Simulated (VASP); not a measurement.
A run of VASP 6.6.1:

Contents of INCAR:

```
PREC     = Accurate       # precision mode
ENCUT    = 520            # plane-wave cutoff, eV
EDIFF    = 1E-6           # SCF threshold, eV
ISMEAR   = -1             # smearing method
SIGMA    = 0.02           # smearing width, eV
LREAL    = F              # projectors in reciprocal space
LASPH    = T              # aspherical terms in the spheres
NELM     = 80             # most SCF steps
ALGO     = Normal         # electronic algorithm
ISIF     = 2              # what is computed and relaxed
LWAVE    = F              # write WAVECAR
LCHARG   = T              # write CHGCAR
GGA      = PS             # functional
LELF     = T              # ELF
LVHAR    = T            
NBANDS   = 53             # bands
```

File KPOINTS:

```
regular mesh
0
Gamma
  3 3 3
```

The input POSCAR:

```
Rb2YInF6
1.0
    0.0000000000      4.7164952355      4.7164952355
    4.7164952355      0.0000000000      4.7164952355
    4.7164952355      4.7164952355      0.0000000000
Rb Y In F
2 1 1 6
Direct
    0.7500000000      0.7500000000      0.7500000000
    0.2500000000      0.2500000000      0.2500000000
    0.0000000000      0.0000000000      0.0000000000
    0.5000000000      0.5000000000      0.5000000000
    0.7717061370      0.2282938630      0.2282938630
    0.2282938630      0.2282938630      0.7717061370
    0.2282938630      0.7717061370      0.7717061370
    0.2282938630      0.7717061370      0.2282938630
    0.7717061370      0.2282938630      0.7717061370
    0.7717061370      0.7717061370      0.2282938630
```

Potentials or basis: VASP PAW PBE potentials, release 64 (Rb_sv, Y_sv, In_d, F).

Run with:

```sh
$ cat potpaw_PBE.64/Rb_sv/POTCAR potpaw_PBE.64/Y_sv/POTCAR potpaw_PBE.64/In_d/POTCAR potpaw_PBE.64/F/POTCAR > POTCAR
$ mpirun -np 1 vasp_std > vasp.out
```

Hardware: 1 thread of Intel(R) Xeon(R) Platinum 8488C (Sapphire Rapids) (shared host).

How long does it take, and how much memory?

Run time: 54 s on 1 thread of Intel(R) Xeon(R) Platinum 8488C (Sapphire Rapids) (shared host), peak memory 0.38 GiB. Counts: scf iterations 14, k points 4.
